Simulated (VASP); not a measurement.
**YHSe in VASP 6.6.1, single-point calculation**

INCAR

```
SIGMA = 0.02
LASPH = .TRUE.
LREAL = .FALSE.
LWAVE = .FALSE.
NBANDS = 33
ENCUT = 520
GGA = PE
ISMEAR = -1
EDIFF = 1E-7
ISIF = 2
NSW = 0
NELM = 62
LCHARG = .FALSE.
IBRION = -1
ISYM = 1
PREC = Accurate
```

KPOINTS

```
KPOINTS created by Atomic Simulation Environment
0
Gamma
12 12 6
0 0 0
```

POSCAR

```
Y  H  Se
 1.0000000000000000
     3.8527503043219240    0.0000000000288674    0.0000000000000000
    -1.9263751521859622    3.3365796379665795    0.0000000000000000
     0.0000000000000000    0.0000000000000000    3.9137362669000000
 Y   H   Se
   1   1   1
Cartesian
  0.0000000000000000  0.0000000000000000  0.0000000000000000
 -0.0000000000166667  2.2243864253206755  0.0000000000000000
  1.9263751521526289  1.1121932126747716  1.9568681334500000
```

The recommended PBE PAW datasets give the neutral cell 18 valence electrons.

Command

```
mpirun -np 1 vasp_std
```

OSZICAR

```
N       E                     dE             d eps       ncg     rms          rms(c)
DAV:   1     0.715270580599E+02    0.71527E+02   -0.74372E+03  5016   0.512E+02
DAV:   2    -0.154396112645E+02   -0.86967E+02   -0.82523E+02  6067   0.145E+02
DAV:   3    -0.188724660081E+02   -0.34329E+01   -0.33954E+01  6418   0.219E+01
DAV:   4    -0.189073553793E+02   -0.34889E-01   -0.34872E-01  5743   0.219E+00
DAV:   5    -0.189075358787E+02   -0.18050E-03   -0.18049E-03  6308   0.156E-01    0.272E+01
DAV:   6    -0.178427298442E+02    0.10648E+01   -0.49738E-01  5751   0.322E+00    0.195E+01
DAV:   7    -0.177203761883E+02    0.12235E+00   -0.54643E-01  6928   0.306E+00    0.559E+00
DAV:   8    -0.176879123012E+02    0.32464E-01   -0.17929E-01  5614   0.157E+00    0.558E-01
DAV:   9    -0.176824507461E+02    0.54616E-02   -0.19756E-02  5482   0.556E-01    0.262E-01
DAV:  10    -0.176819453043E+02    0.50544E-03   -0.16749E-03  5961   0.168E-01    0.140E-01
DAV:  11    -0.176819753477E+02   -0.30043E-04   -0.17754E-04  6064   0.561E-02    0.145E-01
DAV:  12    -0.176819708365E+02    0.45112E-05   -0.82955E-06  6008   0.118E-02    0.244E-02
DAV:  13    -0.176819708178E+02    0.18708E-07   -0.74564E-07  6184   0.319E-03
   1 F= -.17681971E+02 E0= -.17681971E+02  d E =-.602258E-13
```

Standard output (part)

```
POSCAR found type information on POSCAR Y H Se
 POSCAR found :  3 types and       3 ions
 LDA part: xc-table for (Slater+PW92), standard interpolation
 POSCAR, INCAR and KPOINTS ok, starting setup
 WAVECAR not read
 entering main loop
```

From OUTCAR

```
k-points           NKPTS =     76   k-points in BZ     NKDIM =     76   number of bands    NBANDS=     33

   NELECT =      18.0000    total number of electrons

   dimension x,y,z NGX =    30 NGY =   30 NGZ =   30
   dimension x,y,z NGXF=    60 NGYF=   60 NGZF=   60

  energy-cutoff  :      520.00
  volume of cell :       50.31
      direct lattice vectors                 reciprocal lattice vectors
     3.852750304  0.000000000  0.000000000     0.259554843  0.149854058  0.000000000
    -1.926375152  3.336579638  0.000000000    -0.000000000  0.299708117  0.000000000
     0.000000000  0.000000000  3.913736267     0.000000000  0.000000000  0.255510318

 k-points in reciprocal lattice and weights: KPOINTS created by Atomic Simulation Env
   0.00000000  0.00000000  0.00000000       0.001
   0.08333333 -0.00000000  0.00000000       0.007
   0.16666667  0.00000000  0.00000000       0.007
   0.25000000 -0.00000000  0.00000000       0.007
   0.33333333 -0.00000000  0.00000000       0.007
   0.41666667  0.00000000  0.00000000       0.007
   0.50000000 -0.00000000  0.00000000       0.003
   0.08333333  0.08333333  0.00000000       0.007
   ...

 E-fermi :   4.3328

 k-point     1 :       0.0000    0.0000    0.0000
  band No.  band energies     occupation
      1     -38.2561      2.00000
      2     -18.2370      2.00000
      3     -18.1365      2.00000
      4     -18.1365      2.00000
      5      -9.2193      2.00000
      6       0.3534      2.00000
      7       2.2817      2.00000
      8       2.3864      2.00000
      9       2.3864      2.00000
     10       5.3616      0.00000
     11       7.7355      0.00000
     12       7.7355      0.00000
     13       7.9175      0.00000
     14       7.9175      0.00000
     15      10.8915      0.00000
     16      12.9400      0.00000
     17      12.9400      0.00000
     18      15.1840      0.00000
     19      15.9662      0.00000
     20      16.4085      0.00000
     21      16.4085      0.00000
     22      19.8578      0.00000
     23      23.5020      0.00000
     24      23.5020      0.00000
     25      24.1228      0.00000
     26      24.1228      0.00000
     27      25.1005      0.00000
     28      28.3064      0.00000
     29      28.3629      0.00000
     30      28.3629      0.00000
     31      30.8158      0.00000
     32      31.6659      0.00000
     33      32.7126      0.00000

 ...

  Total       -0.1492198     -0.1492198     -0.0107038      0.0000000      0.0000000      0.0000000
  in kB       -4.7519626     -4.7519626     -0.3408660      0.0000000      0.0000000      0.0000000
  external PRESSURE =      -3.2815971 kB  Pullay stress =       0.0000000 kB

 POSITION                                       TOTAL-FORCE (eV/Angst)
 -----------------------------------------------------------------------------------
      0.00000      0.00000      0.00000         0.000000     -0.000000      0.000000
     -0.00000      2.22439      0.00000         0.000000      0.000000      0.000000
      1.92638      1.11219      1.95687        -0.000000      0.000000      0.000000
 -----------------------------------------------------------------------------------
    total drift:                               -0.000000      0.000000     -0.000000

  FREE ENERGIE OF THE ION-ELECTRON SYSTEM (eV)
  ---------------------------------------------------
  free  energy   TOTEN  =       -17.6819708178 eV

  energy  without entropy=      -17.6819708178  energy(sigma->0) =      -17.68197082
```

It converged. Results: gap between bands v and c on the k mesh 1.50 eV; least direct gap on the k mesh 1.90 eV; pressure -0.3 GPa. Band v is the last that the valence electrons fill when counted band by band, and c is the next.

On sound settings PBE gives a gap of 1.50 eV on its mesh and a pressure of -0.3 GPa for the intended cell.

The run took about 1.7 min on one core of a shared host (Intel Xeon Platinum 8488C) and held 0.27 GiB at most.
